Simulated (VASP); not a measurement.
# Ba2BeN2: the relaxed cell at several levels

Aim: relax Ba2BeN2 with several functionals and dispersion schemes, and compare the cells. The levels: PBE, LDA, PBEsol, r2SCAN, PBE + D3(BJ), SCAN, PBE + TS and PBE + D4. The cell is invented: it takes the structure of a Materials Project entry for Ba2CaN2 (space group 164 there), with some of its atoms replaced by other elements, volume scaled by an estimate. It may not be a known or stable phase. LASPH is on for some levels and off for others; the table marks which.

Program: VASP 6.6.1. Level of theory: PBE; plane waves and PAW (Ba_sv, N, Be), in the first sound run; inputs show where later runs differ. Results are calculated unless marked as measured.

## (1) Starting point

Before any relaxation, the start is as follows. Symmetry: P-3m1, No. 164, trigonal system. The conventional cell has a = 3.620 Å, b = 3.620 Å, c = 9.740 Å, α = 90.00°, β = 90.00°, γ = 120.00°. Nearest to Ba lie 3 N at 2.44 Å. Nearest to N lie 3 Ba at 2.44 Å. Nearest to Be lie 6 N at 2.54 Å. It derives from Ba2CaN2. it takes the structure of a Materials Project entry for Ba2CaN2 (space group 164 there), with some of its atoms replaced by other elements, volume scaled by an estimate. Farther neighbours and most contacts between anions are not listed.

As a file:

```xyz
5
Lattice="3.6202 0.0000 0.0000 -1.8101 3.1352 0.0000 0.0000 0.0000 9.7399" Properties=species:S:1:pos:R:3 pbc="T T T"
Ba    1.8101    1.0451    2.1527
Ba    0.0000    2.0901    7.5873
N     1.8101    1.0451    6.3218
N     0.0000    2.0901    3.4181
Be    0.0000    0.0000    4.8700
```

## (2) Rough relaxation of the start cell

The start is only an estimate, so a cheap relaxation brings it near a minimum before any careful run. PBE, the usual starting point, adds the gradient of the density.

INCAR

```
SYSTEM = Ba2BeN2
PREC = Normal
ENCUT = 520
EDIFF = 1E-05
NELM = 60
ISMEAR = -1
SIGMA = 0.05
LREAL = .FALSE.
ALGO = Fast
GGA = PE
NBANDS = 22
LORBIT = 11
LWAVE = .FALSE.
LCHARG = .FALSE.
KPAR = 2
IBRION = 2
NSW = 40
ISIF = 3
EDIFFG = -0.04
```

POSCAR

```
Ba2BeN2
1.0
    3.6201890000      0.0000000000      0.0000000000
   -1.8100950000      3.1351760000      0.0000000000
    0.0000000000      0.0000000000      9.7399350000
Ba N Be
2 2 1
Direct
    0.6666666700      0.3333333300      0.2210150000
    0.3333333300      0.6666666700      0.7789850000
    0.6666666700      0.3333333300      0.6490590000
    0.3333333300      0.6666666700      0.3509410000
    0.0000000000      0.0000000000      0.5000000000
```

KPOINTS

```
Automatic mesh
0
Gamma
5 5 2
0 0 0
```

The projector-augmented-wave data sets are Ba_sv, N and Be (PBE family, release 64).

The run is started by

```
> mpirun -np 2 vasp_std
```

Numbers of over 12 decimals in the logs are rounded to 6 here.

What it wrote:

```text
[banner, memory and clock lines left out]
running    2 mpi-ranks, on    1 nodes
 distrk:  each k-point on    1 cores,    2 groups
 distr:  one band on    1 cores,    1 groups

 POSCAR found type information on POSCAR BaN Be
 POSCAR found :  3 types and       5 ions
 LDA part: xc-table for (Slater+PW92), standard interpolation
 POSCAR, INCAR and KPOINTS ok, starting setup
 FFT: planning ... GRIDC
 FFT: planning ... GRID_SOFT
 FFT: planning ... GRID
 WAVECAR not read
 entering main loop
       N       E                     dE             d eps       ncg     rms          rms(c)
DAV:   1     0.223837455333E+03    0.22384E+03   -0.14671E+04   440   0.129E+03
DAV:   2    -0.111991390163E+02   -0.23504E+03   -0.21920E+03   624   0.260E+02
DAV:   3    -0.300412379459E+02   -0.18842E+02   -0.18579E+02   624   0.815E+01
DAV:   4    -0.306093568678E+02   -0.56812E+00   -0.56682E+00   676   0.132E+01
DAV:   5    -0.306233804395E+02   -0.14024E-01   -0.14020E-01   584   0.182E+00    0.183E+01
RMM:   6    -0.227146582139E+02    0.79087E+01   -0.35269E+01   451   0.214E+01    0.132E+01
RMM:   7    -0.220130019183E+02    0.70166E+00   -0.37408E+00   445   0.117E+01    0.576E+00
RMM:   8    -0.218084506346E+02    0.20455E+00   -0.21008E+00   511   0.534E+00    0.205E+00
RMM:   9    -0.217822117022E+02    0.26239E-01   -0.25395E-01   549   0.279E+00    0.565E-01
RMM:  10    -0.217909991073E+02   -0.87874E-02   -0.10228E-01   610   0.145E+00    0.261E-01
RMM:  11    -0.217939433023E+02   -0.29442E-02   -0.23945E-02   647   0.708E-01    0.114E-01
RMM:  12    -0.217951862404E+02   -0.12429E-02   -0.10216E-02   646   0.347E-01    0.718E-02
RMM:  13    -0.217955896054E+02   -0.40336E-03   -0.42566E-03   614   0.249E-01    0.397E-02
RMM:  14    -0.217957936416E+02   -0.20404E-03   -0.21419E-03   611   0.151E-01    0.247E-02
RMM:  15    -0.217958728889E+02   -0.79247E-04   -0.88534E-04   525   0.104E-01    0.160E-02
RMM:  16    -0.217959196302E+02   -0.46741E-04   -0.49841E-04   458   0.664E-02    0.621E-03
RMM:  17    -0.217959398201E+02   -0.20190E-04   -0.20726E-04   407   0.411E-02    0.991E-03
RMM:  18    -0.217959514401E+02   -0.11620E-04   -0.12465E-04   351   0.289E-02    0.657E-03
RMM:  19    -0.217959557699E+02   -0.43298E-05   -0.52374E-05   288   0.194E-02
   1 F= -.21795956E+02 E0= -.21788956E+02  d E =-.217960E+02
 curvature:   0.00 expect dE= 0.000E+00 dE for cont linesearch  0.000E+00
 trial: gam= 0.00000 g(F)=  0.341E+00 g(S)=  0.317E+00 ort = 0.000E+00 (trialstep = 0.100E+01)
 search vector abs. value=  0.658E+00
 bond charge predicted
       N       E                     dE             d eps       ncg     rms          rms(c)
DAV:   1    -0.226691692867E+02   -0.87322E+00   -0.95294E+01   440   0.604E+01    0.451E+00
RMM:   2    -0.223908596937E+02    0.27831E+00   -0.20605E+00   440   0.955E+00    0.230E+00
RMM:   3    -0.222821706754E+02    0.10869E+00   -0.40125E-01   455   0.416E+00    0.120E+00
RMM:   4    -0.222481101815E+02    0.34060E-01   -0.14784E-01   481   0.194E+00    0.683E-01
RMM:   5    -0.222448741542E+02    0.32360E-02   -0.32304E-02   507   0.102E+00    0.223E-01
RMM:   6    -0.222458058053E+02   -0.93165E-03   -0.10946E-02   608   0.422E-01    0.761E-02
RMM:   7    -0.222460307451E+02   -0.22494E-03   -0.23176E-03   641   0.194E-01    0.209E-02
RMM:   8    -0.222461457764E+02   -0.11503E-03   -0.11560E-03   606   0.982E-02    0.134E-02
RMM:   9    -0.222461826809E+02   -0.36905E-04   -0.37760E-04   490   0.588E-02    0.756E-03
RMM:  10    -0.222462044021E+02   -0.21721E-04   -0.23386E-04   394   0.363E-02    0.479E-03
RMM:  11    -0.222462126336E+02   -0.82315E-05   -0.88142E-05   325   0.236E-02
   2 F= -.22246213E+02 E0= -.22234184E+02  d E =-.450257E+00
[... from here on, the cycles between the ionic steps are left out ...]
   3 F= -.22363357E+02 E0= -.22348314E+02  d E =-.567401E+00
   4 F= -.22561343E+02 E0= -.22547941E+02  d E =-.197986E+00
   5 F= -.22561973E+02 E0= -.22548401E+02  d E =-.198616E+00
   6 F= -.22589161E+02 E0= -.22575089E+02  d E =-.271880E-01
   7 F= -.22634587E+02 E0= -.22621147E+02  d E =-.726140E-01
   8 F= -.22662959E+02 E0= -.22649225E+02  d E =-.283718E-01
   9 F= -.22715771E+02 E0= -.22702072E+02  d E =-.811841E-01
  10 F= -.22669634E+02 E0= -.22655992E+02  d E =-.350468E-01
  11 F= -.22720616E+02 E0= -.22707273E+02  d E =-.860286E-01
  12 F= -.22732989E+02 E0= -.22719802E+02  d E =-.123736E-01
  13 F= -.22755411E+02 E0= -.22742477E+02  d E =-.347957E-01
  14 F= -.22745250E+02 E0= -.22732271E+02  d E =-.246346E-01
  15 F= -.22759412E+02 E0= -.22746578E+02  d E =-.387967E-01
  16 F= -.22761912E+02 E0= -.22749129E+02  d E =-.249931E-02
  17 F= -.22767115E+02 E0= -.22754458E+02  d E =-.770240E-02
  18 F= -.22767828E+02 E0= -.22755224E+02  d E =-.841565E-02
 curvature:  -0.22 expect dE=-0.315E-03 dE for cont linesearch -0.177E-03
 ZBRENT: bracketing found
 ZBRENT: interpolating
 opt :   2.3316  next Energy=   -22.769111 (dE=-0.970E-02)
 bond charge predicted
       N       E                     dE             d eps       ncg     rms          rms(c)
DAV:   1    -0.227742727253E+02   -0.64491E-02   -0.98850E-01   452   0.652E+00    0.427E-01
RMM:   2    -0.227706068511E+02    0.36659E-02   -0.13460E-02   476   0.736E-01    0.205E-01
RMM:   3    -0.227695527980E+02    0.10541E-02   -0.34295E-03   510   0.338E-01    0.163E-01
RMM:   4    -0.227690008038E+02    0.55199E-03   -0.20009E-03   499   0.238E-01    0.492E-02
RMM:   5    -0.227690268637E+02   -0.26060E-04   -0.34290E-04   543   0.979E-02    0.215E-02
RMM:   6    -0.227690382897E+02   -0.11426E-04   -0.10533E-04   448   0.456E-02    0.862E-03
RMM:   7    -0.227690412045E+02   -0.29148E-05   -0.21347E-05   322   0.210E-02
  19 F= -.22769041E+02 E0= -.22756442E+02  d E =-.962886E-02
 curvature:  -1.59 expect dE=-0.319E-03 dE for cont linesearch -0.549E-08
 trial: gam= 0.02314 g(F)=  0.131E-03 g(S)=  0.695E-04 ort = 0.621E-05 (trialstep = 0.721E+00)
 search vector abs. value=  0.207E-03
 reached required accuracy - stopping structural energy minimisation
```

The job ended after 95 s (2 MPI ranks of Intel Xeon Platinum 8259CL at 2.50GHz (Skylake/Cascade Lake), shared host; peak memory 0.33 GiB; 3.1 min of CPU time).

Lines that name or quote the potential files are left out of all logs, and their timing lines are given in words.

Parts of OUTCAR (step 2):

```text
ion  position               nearest neighbor table
   1  0.667  0.333  0.221-   4 2.44   4 2.44   4 2.44   5 3.43   5 3.43   5 3.43
   2  0.333  0.667  0.779-   3 2.44   3 2.44   3 2.44   5 3.43   5 3.43   5 3.43
   3  0.667  0.333  0.649-   2 2.44   2 2.44   2 2.44
   4  0.333  0.667  0.351-   1 2.44   1 2.44   1 2.44
   5  0.000  0.000  0.500-   1 3.43   2 3.43   2 3.43   1 3.43   1 3.43   2 3.43

  LATTYP: Found a hexagonal cell.
 ALAT       =     3.6201890000
 C/A-ratio  =     2.6904493108

 Subroutine GETGRP returns: Found 12 space group operations
 (whereof 12 operations were pure point group operations)

The static configuration has the point symmetry D_3d.

 Found     10 irreducible k-points:

   k-points           NKPTS =     10   k-points in BZ     NKDIM =     10   number of bands    NBANDS=     22

   dimension x,y,z NGX =    20 NGY =   20 NGZ =   54
   dimension x,y,z NGXF=    40 NGYF=   40 NGZF=  108

   ENCUT  =  520.0 eV  38.22 Ry    6.18 a.u.   6.73  6.73 18.11*2*pi/ulx,y,z

   NELECT =      32.0000    total number of electrons

 k-points in reciprocal lattice and weights: Automatic mesh
   0.00000000  0.00000000  0.00000000       0.020
   0.20000000  0.00000000  0.00000000       0.120
   0.40000000 -0.00000000  0.00000000       0.120
   0.20000000  0.20000000  0.00000000       0.120
   0.40000000  0.20000000  0.00000000       0.120
   0.00000000  0.00000000  0.50000000       0.020
   0.20000000  0.00000000  0.50000000       0.120
   0.40000000 -0.00000000  0.50000000       0.120
   0.20000000  0.20000000  0.50000000       0.120
   0.40000000  0.20000000  0.50000000       0.120

 average (electrostatic) potential at core
       1 -36.4321       2 -36.4321       3 -64.9666       4 -64.9666       5 -37.8126

 E-fermi :   2.6033

 k-point     1 :       0.0000    0.0000    0.0000
  band No.  band energies     occupation
    ...
     13       1.0340      2.00000
     14       1.2341      2.00000
     15       1.2341      2.00000
     16       1.7656      2.00000
     17       1.7765      2.00000
     18       4.5054      0.00000
     19       4.9542      0.00000
     20       6.2701      0.00000
     21       6.9801      0.00000
     22       6.9801      0.00000

 k-point     2 :       0.2000    0.0000    0.0000
  band No.  band energies     occupation
    ...
     13       0.7483      2.00000
     14       1.0293      2.00000
     15       1.7414      2.00000
     16       2.2934      1.99594
     17       2.4694      1.87149
     18       4.8727      0.00000
     19       5.2310      0.00000
     20       5.6543      0.00000
     21       6.4315      0.00000
     22       6.7660      0.00000

 k-point     3 :       0.4000   -0.0000    0.0000
  band No.  band energies     occupation
    ...
     12       0.2934      2.00000
     13       0.4672      2.00000
     14       0.7636      2.00000
     15       2.1003      1.99991
     16       2.3114      1.99419
     17       3.5840      0.00000
     18       4.8593      0.00000
     19       5.0130      0.00000
     20       5.7127      0.00000
     21       6.2823      0.00000
    ...

  Total       -0.0597997     -0.0597997     -0.0071047      0.0000000     -0.0000000     -0.0000000
  in kB       -0.8347917     -0.8347918     -0.0991801      0.0000001     -0.0000000     -0.0000000
  external PRESSURE =      -0.5895879 kB  Pullay stress =       0.0000000 kB

  energy-cutoff  :      520.00
  volume of cell :      114.77
      direct lattice vectors                 reciprocal lattice vectors
     3.704748049 -0.000000009  0.000000000     0.269923889  0.155840655 -0.000000000
    -1.852374544  3.208406308  0.000000000     0.000000001  0.311681223 -0.000000000
     0.000000000  0.000000000  9.655695498    -0.000000000 -0.000000000  0.103565818

 POSITION                                       TOTAL-FORCE (eV/Angst)
 -----------------------------------------------------------------------------------
      1.85237      1.06947      2.50796         0.000000      0.000000      0.021224
     -0.00000      2.13894      7.14774        -0.000000     -0.000000     -0.021224
      1.85237      1.06947      5.80364         0.000000      0.000000      0.030085
     -0.00000      2.13894      3.85206        -0.000000     -0.000000     -0.030085
      0.00000      0.00000      4.82785        -0.000000     -0.000000     -0.000000
 -----------------------------------------------------------------------------------
    total drift:                               -0.000000      0.000000      0.000000

  FREE ENERGIE OF THE ION-ELECTRON SYSTEM (eV)
  ---------------------------------------------------
  free  energy   TOTEN  =       -22.7690412045 eV

  energy  without entropy=      -22.7438421733  energy(sigma->0) =      -22.75644169

 reached required accuracy - stopping structural energy minimisation

 total charge
# of ion       s       p       d       tot
------------------------------------------
    1        2.051   5.528   0.614   8.193
    2        2.051   5.528   0.614   8.193
    3        1.287   2.256   0.000   3.543
    4        1.287   2.256   0.000   3.543
    5        0.289   0.358   0.000   0.647
--------------------------------------------------
tot          6.964  15.925   1.229  24.119

[... 3 further parts left out ...]
```

CONTCAR:

```
Ba2BeN2
   1.00000000000000
     3.7047480489491011   -0.0000000085257701    0.0000000000000001
    -1.8523745435369012    3.2084063077871967    0.0000000000000000
     0.0000000000000000    0.0000000000000001    9.6556954975920330
  Ba              N               Be
     2     2     1
Direct
     0.6666666699999979    0.3333333300000021    0.2597388675026566
     0.3333333300000021    0.6666666699999979    0.7402611324973433
     0.6666666699999979    0.3333333300000021    0.6010582652625512
     0.3333333300000021    0.6666666699999979    0.3989417347374487
     0.0000000000000000    0.0000000000000000    0.5000000000000000
```

The run has no spin, yet a partly filled p shell of the light anion may carry a moment. The k-mesh is coarse for a metal. Harder data sets than Ba_sv exist (the GW ones), and pressures, volumes and forces can shift noticeably with them. This relaxation is a rough one on cheap settings, only to bring the start near its minimum. The run keeps the 12 symmetry operations of its start, so it cannot find a distortion of lower symmetry.

Step by step:

```csv
step,energy less that of the first step (eV),largest force (eV/Å),pressure (GPa),volume (Å³)
1,0.0000,1.8781,0.55,110.55
2,-0.4503,0.8853,-2.49,111.59
3,-0.5674,0.9526,-4.28,112.24
4,-0.7654,0.3842,0.81,101.80
5,-0.7660,0.3770,0.43,102.31
6,-0.7932,0.2473,0.40,102.38
7,-0.8386,0.4346,0.31,102.56
8,-0.8670,0.3323,0.62,103.21
9,-0.9198,0.0454,1.67,105.04
10,-0.8737,0.5923,4.19,108.41
11,-0.9247,0.2235,2.60,106.21
12,-0.9370,0.1680,2.24,107.42
13,-0.9595,0.1010,1.05,111.07
14,-0.9493,0.2997,-0.80,118.50
15,-0.9635,0.1642,0.45,113.49
16,-0.9660,0.1430,0.40,113.67
17,-0.9712,0.0880,0.18,114.19
18,-0.9719,0.0178,-0.24,115.23
19,-0.9731,0.0301,-0.06,114.77
```

```csv
"conventional cell, symmetrised",before,after,change
a (Å),3.620,3.705,+2.3 %
b (Å),3.620,3.705,+2.3 %
c (Å),9.740,9.656,-0.9 %
volume (Å³/atom),22.11,22.95,+3.8 %
```

The atoms that moved most (Å, as changes of fractional coordinates times the final cell):

```csv
atom,dx,dy,dz,length
N3,0.000,0.000,-0.463,0.463
N4,0.000,0.000,0.463,0.463
Ba1,0.000,0.000,0.374,0.374
Ba2,0.000,0.000,-0.374,0.374
```

Final coordinates:

```
Ba N Be
1.0
     3.70475    0.00000    0.00000
    -1.85237    3.20841    0.00000
     0.00000    0.00000    9.65570
Ba N Be
2 2 1
Direct
  0.66667 0.33333 0.25974
  0.33333 0.66667 0.74026
  0.66667 0.33333 0.60106
  0.33333 0.66667 0.39894
  0.00000 0.00000 0.50000
```

Numbers from this step:

| Quantity | Value |
| --- | --- |
| electrons | 32 |
| bands | 22 |
| irreducible k-points | 10 |
| symmetry operations | 12 |
| free energy (TOTEN) | -22.77 eV |
| energy at zero smearing | -22.76 eV |
| Fermi energy | 2.603 eV |
| pressure | -0.05896 GPa |
| metallic | yes |
| SCF cycles over all ionic steps | 190 |

It ends with a largest force of 0.030 eV/Å and a pressure of -0.06 GPa.

[end of part 1 of 5]

[Lines on the potential files, build, host, timing and source positions are cut from VASP's logs without a mark.]

[Logs are printed without paths, hosts, clocks, repeated set-up lines and the standing remarks that a program may print on its own settings, such as how far it seeks lower states.]

[Hosts, paths, dates, database ids (printed as entryN), source tags and the programs' standing remarks are cut or masked in the printed files.]

[A measured line is paired with the nearest computed mode of its activity, which favours agreement.]

[In band tables of VASP the shares of atoms and orbitals are scaled to a sum of 1 inside the atoms' spheres.]
